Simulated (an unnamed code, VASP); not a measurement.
# HgSe: VASP beside the unnamed code

Aim: how closely do two programs agree when they are given the same cell, functional and k mesh?

Calculated with the unnamed code; plane waves, with VASP 6.6.1 beside it; zone-centre phonons at PBEsol.

## 1. The starting structure

The structure is cubic, space group F-43m (No. 216). The conventional cell has a = 6.206 Å, b = 6.206 Å, c = 6.206 Å, α = 90.00°, β = 90.00°, γ = 90.00°. Nearest to Hg lie 4 Se at 2.69 Å. Nearest to Se lie 4 Hg at 2.69 Å. Farther neighbours and most contacts between anions are not listed.

## 2. The unnamed code: zone-centre phonons, PBEsol

The unnamed code runs on its default PAW (the set named soft_2) files.

Second derivatives magnify differences that forces hide, and they need a tight electronic threshold.

Input file input.yaml:

```yaml
crystal:
  lattice:
    - [0.0, 3.1027696692, 3.1027696692]
    - [3.1027696692, 0.0, 3.1027696692]
    - [3.1027696692, 3.1027696692, 0.0]
  atoms:
    - { symbol: Hg, position: [0.0, 0.0, 0.0] }
    - { symbol: Se, position: [0.75, 0.75, 0.75] }
hamiltonian:
  xc: pbesol
  pseudopotentials: { kind: paw }
kpoints:
  mp_grid: { grid: [12, 12, 12] }
scf:
  occupations: { method: gaussian, width: 0.05 }
phonons:
  method: dfpt
  qpoints: [[0, 0, 0]]
```

The run is started by

```
$ dft run input.yaml --threads 4 --pin off --max-ram 9216MiB --backend cpu --events-out ev --progress --plain --runs-dir out
```

Numbers of over 12 decimals in the logs are rounded to 6 here.

The program printed:

```text
zone centre: on kpoints.mp_grid the ground state, and the responses unless they are solved on pairs of k-points, stand on 163 of the mesh's 1728 k-points, reduced under 8 symmetry operations, with k and −k counted as one. Each operation leaves every solved displacement unchanged or reverses it
Engine: dft, aarch64-unknown-linux-gnu
Pseudopotentials: kind: paw
Pseudopotential: Hg, paw, valence charge 20, recommended cutoff 420 eV (normal), Hg.paw
Pseudopotential: Se, paw, valence charge 16, recommended cutoff 420 eV (normal), Se.paw
Functional definition: PBEsol
  exchange = pbesol_x
  correlation = pbesol_c
Crystal: 2 atoms, lattice volume = 59.742 Å³
Basis set: ecut = 420 eV, 1211 PW (Γ), exchange–correlation on 60×60×60 points (8 copies of the dense FFT grid, shifted against one another)
Bands: 22, of which v1, the nominal top of the filled ones, is band 18 counted from 1 (17 counted from 0)
Symmetry: 24 space group operations
k-points: 163 of 1728 (irreducible under 8 space group operations, time reversal used)
Non-local potential: Hg, projectors of the file, l = 0: 3, l = 1: 2, l = 2: 2, l = 3: 1
Non-local potential: Se, projectors of the file, l = 0: 2, l = 1: 2, l = 2: 3, l = 3: 1
PAW form: soft (Blöchl's): semilocal exchange-correlation on the pseudo side does not see the compensation charge
PAW frozen core: Hg, regenerated for the run's functional, and the local potential with it (the file was generated under x = pbe(κ = 0.804, μ = 0.219515), c = pbe(β = 0.066725))
PAW frozen core: Se, regenerated for the run's functional, and the local potential with it (the file was generated under x = pbe(κ = 0.804, μ = 0.219515), c = pbe(β = 0.066725))
PAW one-centre angular grid: Hg, 590 points (default); XC on 64 Gauss nodes
PAW one-centre angular grid: Se, 590 points (default); XC on 64 Gauss nodes
Initial density: superposition of atomic densities (neutral atoms: chi_scale 0, normalization atom), corrected by the library's trained network
Initial wavefunctions: pseudopotential atomic-orbital guess
Functional: x = pbesol(κ = 0.804, μ = 0.123457), c = pbesol(β = 0.046)
SCF iter   1: F=—  HF=-19092.621381 eV  |F-HF|=—  |Δ(HF+E_count)|=         —  Δρ=3.40e-3  dr2=1.14e-2  ethr=1.77e-3  ⟨swp⟩=6.0  Hψ=15588  notcnv=0
preconditioner: auto → none  [insulator: Δε(μ)=0.297 eV  Ē_g=10.927 eV  σ=0.050 eV  W_gap=0.71  n_scr=14 (ndim 8)  ℏωp=20.4 eV  f_vac=0.212  D(μ)=0.05/eV (n_scr^D=0)  ε∞_Penn≈4.5]
SCF iter   2: F=—  HF=-19092.618987 eV  |F-HF|=—  |Δ(HF+E_count)|=   2.39e-3  Δρ=1.05e-3  dr2=4.99e-4  ethr=3.16e-5  ⟨swp⟩=2.0  Hψ=7009  notcnv=0
SCF iter   3: F=—  HF=-19092.619029 eV  |F-HF|=—  |Δ(HF+E_count)|=   4.21e-5  Δρ=5.34e-4  dr2=1.27e-4  ethr=1.38e-6  ⟨swp⟩=2.0  Hψ=5869  notcnv=0
SCF iter   4: F=—  HF=-19092.619090 eV  |F-HF|=—  |Δ(HF+E_count)|=   6.13e-5  Δρ=2.62e-4  dr2=4.05e-5  ethr=3.53e-7  ⟨swp⟩=2.0  Hψ=4891  notcnv=0
SCF iter   5: F=—  HF=-19092.619102 eV  |F-HF|=—  |Δ(HF+E_count)|=   1.17e-5  Δρ=5.64e-5  dr2=1.76e-6  ethr=1.12e-7  ⟨swp⟩=2.0  Hψ=4891  notcnv=0
SCF iter   6: F=—  HF=-19092.619107 eV  |F-HF|=—  |Δ(HF+E_count)|=   5.12e-6  Δρ=9.99e-6  dr2=5.20e-8  ethr=4.89e-9  ⟨swp⟩=2.0  Hψ=5054  notcnv=0
SCF iter   7: F=—  HF=-19092.619107 eV  |F-HF|=—  |Δ(HF+E_count)|=   1.39e-7  Δρ=1.12e-6  dr2=7.97e-10  ethr=1.44e-10  ⟨swp⟩=2.0  Hψ=5728  notcnv=0
SCF iter   8: F=—  HF=-19092.619107 eV  |F-HF|=—  |Δ(HF+E_count)|=   1.06e-9  Δρ=2.44e-7  dr2=2.38e-11  ethr=2.21e-12  ⟨swp⟩=2.1  Hψ=5632  notcnv=0
SCF iter   9: F=-19092.619107 eV  HF=-19092.619107 eV  |F-HF|=0.00e0  |Δ(HF+E_count)|=  3.27e-11  Δρ=1.12e-8  dr2=4.96e-14  ethr=1.00e-12  ⟨swp⟩=5.9  Hψ=15128  notcnv=0
SCF 1 converged in 9 iterations: F = -19092.619107 eV  dr2 = 4.96e-14
  greatest PAW one-centre occupation: 1.000 electrons in one spin orbital (limit 2), on the Hg atom at site 0 (counted from 0), in its partial waves of l = 0
DFPT response loops at Γ: preconditioner auto → none (partly filled bands, converged f_vac=0.204); β = 0.50; Broyden in place of MSR1
SCF converged after 9 iterations
Free energy (F): -19092.619107 eV
Harris-Foulkes:  -19092.619107 eV  (|F-HF|=0.00e0)
Internal energy: -19092.619050 eV  (E = F + TS)
E sigma→0 (E₀):  -19092.619079 eV
Entropy (-TS):   -0.000057 eV (-0.029 meV/atom)
Fermi energy:    7.767034 eV
--- Per-component energies (eV) ---
  E_band       = -903.330506
  E_kinetic    = 720.274236
  E_local      = -5924.018838  (includes V_loc(G=0)·N_el)
  E_nonlocal   = -515.330749
  E_hartree    = 2699.700163
  E_xc         = -320.858069
  E_vxc        = -357.920830  (∫ρ·V_xc dr)
  E_paw        = -11668.676585  (= ΣΔE_a)
  E_vpaw       = -225.734939  (= ΣTr[D̂ρ^β])
  E_aug_tail   = 0.000291  (compensation charges beyond the density's cutoff)
  E_ewald      = -4085.046601
  E_core_change = 1.337102  (= ΣΔE_core)
  E_smearing   = -0.000057  (= −TS)
  E_closure    = 0.000000  (closes the sum)
  Σ components = -19092.619107   (vs F -19092.619107, Δ=0.00e0)
--- Band table (eV; the first three rows and the last of 163) ---
  k-point 0: bands = [... 14 lower, 1.5784, 6.6504, 7.7473, 7.7473, 7.7473, 13.2480, 13.2480, 13.2480]
  k-point 1: bands = [... 14 lower, 1.5773, 6.2323, 7.6816, 7.6816, 8.0562, 13.0169, 13.3427, 13.3427]
  k-point 2: bands = [... 14 lower, 1.5763, 5.4548, 7.5095, 7.5095, 8.4799, 12.7974, 13.5732, 13.5732]
  k-point 162: bands = [... 14 lower, 2.0987, 2.7564, 5.2868, 5.5335, 11.1560, 12.8171, 13.6869, 15.1260]
--- Phonons (Γ-DFPT): 2 representative perturbations + reference, on 163 of 1728 k-points (Σ response iterations 6) ---
  k mesh reduced under 8 symmetry operations, with k and −k counted as one. Each operation leaves every solved displacement unchanged or reverses it
  ASR residual: 8.670e-6 → 0.000e0 eV/Å²; symmetrization residual: 5.718e-6 eV/Å²
  ASR residual per site (eV/Å²): 8.67e-6 6.03e-6
  Γ frequencies (cm⁻¹): 0.00 0.00 0.00 113.50 113.50 113.50
  non-analytic LO–TO correction: not included (Born effective charges unavailable; polar crystals: no LO–TO splitting at Γ)
--- Phonons (arbitrary-q DFPT): 1 explicit q-point ---
  q = [0, 0, 0] (of the zone-centre solve; hermiticity 4.26e-6, symmetrization 6.07e-13): 0.00 0.00 0.00 113.50 113.50 113.50
  sum rule: each row above includes the acoustic sum rule's correction from the zone centre's row sums; it moved no ω² by more than (0.14 cm⁻¹)²
```

Elapsed: 16 s, on 4 threads of Arm Neoverse V1, shared host; peak memory 0.82 GiB.

## 3. VASP: zone-centre phonons, PBEsol

The same cell, functional, mesh and smearing now go to VASP, with its own data sets and cutoff.

Lines of VASP's logs that name or quote its potential files are left out.

Input file INCAR:

```
SYSTEM = HgSe
PREC = Accurate
ENCUT = 500
EDIFF = 1E-08
NELM = 100
ISMEAR = 0
SIGMA = 0.05
LREAL = .FALSE.
ALGO = Normal
GGA = PS
NBANDS = 15
LORBIT = 11
LWAVE = .FALSE.
LCHARG = .FALSE.
KPAR = 4
IBRION = 8
ISIF = 2
```

Input file POSCAR:

```
HgSe
1.0
    0.0000000000      3.1027696692      3.1027696692
    3.1027696692      0.0000000000      3.1027696692
    3.1027696692      3.1027696692      0.0000000000
Hg Se
1 1
Direct
    0.0000000000      0.0000000000      0.0000000000
    0.7500000000      0.7500000000      0.7500000000
```

Input file KPOINTS:

```
Automatic mesh
0
Gamma
12 12 12
0 0 0
```

PAW data sets: Hg and Se (PBE family, release 64).

The run is started by

```
$ mpirun -np 4 vasp_std
```

The program printed:

```text
[banner, memory and clock lines left out]
running    4 mpi-ranks, on    1 nodes
 distrk:  each k-point on    1 cores,    4 groups
 distr:  one band on    1 cores,    1 groups

 POSCAR found type information on POSCAR HgSe
 POSCAR found :  2 types and       2 ions
|                                                                             |
|               ----> ADVICE to this user running VASP <----                  |
|                                                                             |
|     You enforced a specific xc type in the INCAR file but a different       |
|     [... a line on the potential file left out ...]
|     I HOPE YOU KNOW WHAT YOU ARE DOING!                                     |
|                                                                             |

 LDA part: xc-table for (Slater+PW92), standard interpolation
 POSCAR, INCAR and KPOINTS ok, starting setup
 FFT: planning ... GRIDC
 FFT: planning ... GRID_SOFT
 FFT: planning ... GRID
 WAVECAR not read
 entering main loop
       N       E                     dE             d eps       ncg     rms          rms(c)
DAV:   1     0.106686903800E+03    0.10669E+03   -0.82625E+03  2176   0.103E+03
DAV:   2    -0.963927248787E+00   -0.10765E+03   -0.10087E+03  2517   0.246E+02
DAV:   3    -0.509473587415E+01   -0.41308E+01   -0.41180E+01  2580   0.492E+01
DAV:   4    -0.511201755088E+01   -0.17282E-01   -0.17281E-01  2678   0.333E+00
DAV:   5    -0.511211075098E+01   -0.93200E-04   -0.93200E-04  2755   0.219E-01    0.679E+00
DAV:   6    -0.481647858882E+01    0.29563E+00   -0.53408E-01  2937   0.108E+01    0.547E+00
DAV:   7    -0.480499527531E+01    0.11483E-01   -0.11011E-01  2349   0.249E+00    0.258E+00
DAV:   8    -0.480260214784E+01    0.23931E-02   -0.13258E-02  2594   0.146E+00    0.176E-01
DAV:   9    -0.480234210887E+01    0.26004E-03   -0.16131E-03  2643   0.588E-01    0.549E-02
DAV:  10    -0.480233263157E+01    0.94773E-05   -0.14693E-04  2531   0.148E-01    0.301E-02
DAV:  11    -0.480234072523E+01   -0.80937E-05   -0.45776E-05  2482   0.781E-02    0.258E-02
DAV:  12    -0.480233867434E+01    0.20509E-05   -0.81676E-06  2643   0.387E-02    0.706E-03
DAV:  13    -0.480233871171E+01   -0.37374E-07   -0.46847E-07  2496   0.479E-03    0.669E-03
DAV:  14    -0.480233876552E+01   -0.53806E-07   -0.36948E-08  2552   0.214E-03    0.266E-03
DAV:  15    -0.480233873967E+01    0.25847E-07   -0.84842E-08  2398   0.218E-03    0.140E-03
DAV:  16    -0.480233872625E+01    0.13423E-07   -0.15868E-08  2041   0.147E-03    0.691E-04
DAV:  17    -0.480233871790E+01    0.83489E-08   -0.12991E-08  1452   0.957E-04
   1 F= -.48023387E+01 E0= -.48023101E+01  d E =-.571515E-04
 Linear response reoptimize wavefunctions to high precision
DAV:   1    -0.480233871532E+01    0.25750E-08   -0.18028E-09  1955   0.337E-04
DAV:   2    -0.480233871530E+01    0.25693E-10   -0.92147E-11  1185   0.683E-05
 Linear response DOF=           2
 Linear response progress:
  Degree of freedom:   1/  2
       N       E                     dE             d eps       ncg     rms          rms(c)
RMM:   1    -0.380155876732E+00   -0.38016E+00   -0.15373E-01 13645   0.276E+00
RMM:   2    -0.378495318173E+00    0.16606E-02   -0.18030E-03 12723   0.302E-01    0.119E-01
RMM:   3    -0.377989438385E+00    0.50588E-03   -0.48904E-05 13643   0.425E-02    0.726E-02
RMM:   4    -0.377450340227E+00    0.53910E-03   -0.54881E-05 13719   0.433E-02    0.106E-02
RMM:   5    -0.377452123033E+00   -0.17828E-05   -0.25444E-06 14386   0.961E-03    0.110E-03
RMM:   6    -0.377446452063E+00    0.56710E-05   -0.61856E-08 14412   0.137E-03    0.651E-04
RMM:   7    -0.377445891839E+00    0.56022E-06   -0.38463E-08 13900   0.966E-04    0.113E-04
RMM:   8    -0.377446368740E+00   -0.47690E-06    0.15574E-09 14273   0.207E-04    0.642E-05
RMM:   9    -0.377446381897E+00   -0.13157E-07    0.22415E-09 13942   0.114E-04    0.958E-06
RMM:  10    -0.377446413350E+00   -0.31453E-07    0.59819E-09 14909   0.308E-05    0.227E-06
RMM:  11    -0.377446419949E+00   -0.65985E-08    0.61136E-09 12687   0.187E-05    0.793E-07
 first order change of Fermi-energy  -0.10479E-03
 force on displaced ion       1 direction 1 :  -2.837   0.000   0.000
 Linear response progress:
  Degree of freedom:   2/  2
       N       E                     dE             d eps       ncg     rms          rms(c)
RMM:   1    -0.822754911125E-01   -0.82275E-01    0.85480E-02 20653   0.140E+00
RMM:   2    -0.829062252887E-01   -0.63073E-03   -0.13623E-03 12884   0.267E-01    0.136E-01
RMM:   3    -0.829413890552E-01   -0.35164E-04   -0.42774E-05 13724   0.418E-02    0.775E-02
RMM:   4    -0.830975411962E-01   -0.15615E-03   -0.37847E-05 13707   0.384E-02    0.837E-03
RMM:   5    -0.831198683363E-01   -0.22327E-04   -0.11916E-06 13927   0.608E-03    0.207E-03
RMM:   6    -0.831175435814E-01    0.23248E-05   -0.11863E-08 13962   0.144E-03    0.542E-04
RMM:   7    -0.831183106814E-01   -0.76710E-06   -0.92963E-09 13753   0.811E-04    0.130E-04
RMM:   8    -0.831183674049E-01   -0.56724E-07   -0.44369E-09 13282   0.184E-04    0.324E-05
RMM:   9    -0.831184122073E-01   -0.44802E-07    0.82147E-10 13354   0.669E-05    0.148E-05
RMM:  10    -0.831184793977E-01   -0.67190E-07    0.17374E-09 14067   0.213E-05    0.352E-06
RMM:  11    -0.831184819903E-01   -0.25925E-08   -0.45504E-09 12412   0.101E-05    0.900E-07
 first order change of Fermi-energy   0.29769E-03
 force on displaced ion       2 direction 1 :  -2.839   0.000   0.000
 Linear response finished
```

From OUTCAR (step 3):

```text
ion  position               nearest neighbor table
   1  0.000  0.000  0.000-   2 2.69   2 2.69   2 2.69   2 2.69
   2  0.750  0.750  0.750-   1 2.69   1 2.69   1 2.69   1 2.69

  LATTYP: Found a face centered cubic cell.
 ALAT       =     6.2055393384

 Subroutine GETGRP returns: Found 24 space group operations
 (whereof 24 operations were pure point group operations)

The static configuration has the point symmetry T_d .

 Found     72 irreducible k-points:

   k-points           NKPTS =     72   k-points in BZ     NKDIM =     72   number of bands    NBANDS=     15

   dimension x,y,z NGX =    32 NGY =   32 NGZ =   32
   dimension x,y,z NGXF=    64 NGYF=   64 NGZF=   64

   ENCUT  =  500.0 eV  36.75 Ry    6.06 a.u.   8.00  8.00  8.00*2*pi/ulx,y,z

   NELECT =      18.0000    total number of electrons

 k-points in reciprocal lattice and weights: Automatic mesh
   0.00000000  0.00000000  0.00000000       0.001
   0.08333333  0.00000000  0.00000000       0.005
   0.16666667  0.00000000  0.00000000       0.005
   0.25000000  0.00000000  0.00000000       0.005
   0.33333333  0.00000000  0.00000000       0.005
   0.41666667  0.00000000  0.00000000       0.005
   0.50000000  0.00000000  0.00000000       0.002
   0.08333333  0.08333333  0.00000000       0.003
   0.16666667  0.08333333  0.00000000       0.014
[...]
-0.33333333  0.50000000  0.16666667       0.007
  -0.25000000  0.50000000  0.25000000       0.003

 average (electrostatic) potential at core
       1 -41.5447       2 -56.8644

  Total       -0.5262984     -0.5262984     -0.5262984      0.0000000     -0.0000000     -0.0000000
  in kB      -14.1144524    -14.1144524    -14.1144524      0.0000000     -0.0000000     -0.0000000
  external PRESSURE =     -14.1144524 kB  Pullay stress =       0.0000000 kB

  energy-cutoff  :      500.00
  volume of cell :       59.74
      direct lattice vectors                 reciprocal lattice vectors
     0.000000000  3.102769669  3.102769669    -0.161146348  0.161146348  0.161146348
     3.102769669  0.000000000  3.102769669     0.161146348 -0.161146348  0.161146348
     3.102769669  3.102769669  0.000000000     0.161146348  0.161146348 -0.161146348

 POSITION                                       TOTAL-FORCE (eV/Angst)
 -----------------------------------------------------------------------------------
      0.00000      0.00000      0.00000        -0.000000      0.000000     -0.000000
      4.65415      4.65415      4.65415         0.000000     -0.000000      0.000000
 -----------------------------------------------------------------------------------
    total drift:                               -0.000000     -0.000000     -0.000000

 Eigenvectors and eigenvalues of the dynamical matrix
 ----------------------------------------------------

   1 f  =    3.498914 THz    21.984323 2PiTHz  116.711199 cm-1    14.470338 meV
             X         Y         Z           dx          dy          dz
      0.000000  0.000000  0.000000    -0.531346    0.000000    0.000000
      4.654155  4.654155  4.654155     0.847155    0.000000    0.000000

   2 f  =    3.498914 THz    21.984323 2PiTHz  116.711199 cm-1    14.470338 meV
             X         Y         Z           dx          dy          dz
      0.000000  0.000000  0.000000     0.000000    0.531346    0.000000
      4.654155  4.654155  4.654155     0.000000   -0.847155    0.000000

   3 f  =    3.498914 THz    21.984323 2PiTHz  116.711199 cm-1    14.470338 meV
             X         Y         Z           dx          dy          dz
      0.000000  0.000000  0.000000     0.000000    0.000000   -0.531346
      4.654155  4.654155  4.654155     0.000000    0.000000    0.847155

   4 f/i=    0.000485 THz     0.003049 2PiTHz    0.016187 cm-1     0.002007 meV
             X         Y         Z           dx          dy          dz
      0.000000  0.000000  0.000000     0.000000   -0.847155    0.000000
      4.654155  4.654155  4.654155     0.000000   -0.531346    0.000000

   5 f/i=    0.000485 THz     0.003049 2PiTHz    0.016187 cm-1     0.002007 meV
             X         Y         Z           dx          dy          dz
      0.000000  0.000000  0.000000     0.000000    0.000000    0.847155
      4.654155  4.654155  4.654155     0.000000    0.000000    0.531346

   6 f/i=    0.000485 THz     0.003049 2PiTHz    0.016187 cm-1     0.002007 meV
             X         Y         Z           dx          dy          dz
      0.000000  0.000000  0.000000    -0.847155    0.000000    0.000000
      4.654155  4.654155  4.654155    -0.531346    0.000000    0.000000

 ELASTIC MODULI CONTR FROM IONIC RELAXATION (kBar)
 Direction    XX          YY          ZZ          XY          YZ          ZX
 --------------------------------------------------------------------------------
 XX          -0.0000     -0.0000     -0.0000     -0.0000     -0.0000     -0.0000
 YY          -0.0000     -0.0000     -0.0000     -0.0000     -0.0000      0.0000
 ZZ          -0.0000     -0.0000     -0.0000     -0.0000     -0.0000     -0.0000
 XY          -0.0000     -0.0000     -0.0000   -130.4729      0.0000      0.0000
 YZ          -0.0000     -0.0000     -0.0000      0.0000   -130.4729      0.0000
 ZX          -0.0000      0.0000     -0.0000      0.0000      0.0000   -130.4729
 --------------------------------------------------------------------------------
```

## 4. Comparison

Known differences besides the PAW data sets themselves: the data sets hold 36 valence electrons in the unnamed code (default PAW (the set named soft_2) files) and 18 in VASP; the cutoff is 420 eV in the unnamed code and 500 eV in VASP; the unnamed code makes its cores anew for this functional, VASP keeps those of its PBE data sets; VASP leaves aspherical gradient terms in its spheres out (LASPH is not set), the unnamed code keeps them. Total energies have different zeros and are not compared.

Compared:

```
          quantity  unnamed  VASP  difference
mode 4 to 6 (cm⁻¹)   113.5  116.7     -2.75 %
```

## 5. Results

* difference in mode 4 to 6 (zone-centre phonons, PBEsol): -2.8 %

The difference in mode 4 to 6 is -2.8 % (zone-centre phonons, PBEsol), within the 3 % picked in this series as the mark of a large difference. Differences of this kind measure data sets and numerical settings, not the functional's error against experiment.

[Lines on the potential files, build, host, timing and source positions are cut from VASP's logs without a mark.]

[Logs are printed without paths, hosts, clocks, repeated set-up lines and the standing remarks that a program may print on its own settings, such as how far it seeks lower states.]

[Hosts, paths, dates, database ids (printed as entryN), source tags and the programs' standing remarks are cut or masked in the printed files.]
